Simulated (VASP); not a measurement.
Input of a VASP 6.6.1 run:

Contents of POSCAR:

```
YSb
1.0
    0.0000000000      3.0950000000      3.1723750000
    3.0950000000      0.0000000000      3.1723750000
    3.0950000000      3.0950000000      0.0000000000
Y Sb
1 1
Direct
    0.5000000000      0.5000000000      0.5000000000
    0.0000000000      0.0000000000      0.0000000000
```

File INCAR.step1:

```
PREC = Accurate ; ENCUT = 520
ISMEAR = 0 ; SIGMA = 0.15
LREAL = False ; LASPH = True
NELM = 60 ; NBANDS = 15
GGA = PE ; ALGO = Normal
EDIFF = 1E-4 ; LWAVE = True
LCHARG = False
```

INCAR.step2

```
PREC = Accurate ; ENCUT = 520
EDIFF = 1E-6 ; ISMEAR = 0
SIGMA = 0.15 ; LREAL = False
LASPH = True ; NELM = 60
ALGO = Normal ; ISIF = 2
LWAVE = False ; LCHARG = False
METAGGA = R2SCAN ; LMIXTAU = True
NBANDS = 15 ; ISTART = 1
```

KPOINTS

```
regular mesh
0
Gamma
  14 14 14
```

Potentials or basis: VASP PAW PBE potentials, release 64 (Y_sv, Sb).

The run is started by

```console
$ cat potpaw_PBE.64/Y_sv/POTCAR potpaw_PBE.64/Sb/POTCAR > POTCAR
$ cp INCAR.step1 INCAR
$ mpirun -np 1 vasp_std > vasp.out
$ cp INCAR.step2 INCAR
$ mpirun -np 1 vasp_std > vasp.out
```

Question: What does it give for the band gap on the k mesh?

Answer: Zero (bands 8 and 9 overlap by 0.81 eV).

Question: Estimate the pressure.

Answer: -0.8 GPa.

Stress tensor (GPa, compression positive):
```
 0.17  0.00  0.00
 0.00  0.17  0.00
 0.00  0.00 -2.73
```

Caveat: the cell differs from its parent crystal (strain +0.000 along x and y, +0.025 along z); the PAW data sets were made with another functional, which shifts forces and pressure a little; spin-orbit coupling is left out, which moves the levels of the heavy elements.

Cost: the r2SCAN single point behind this (2 atoms in its input) needed 11 min of wall time on one MPI rank of Intel Xeon Platinum 8559C (Emerald Rapids). The host was shared, so the time is rough.
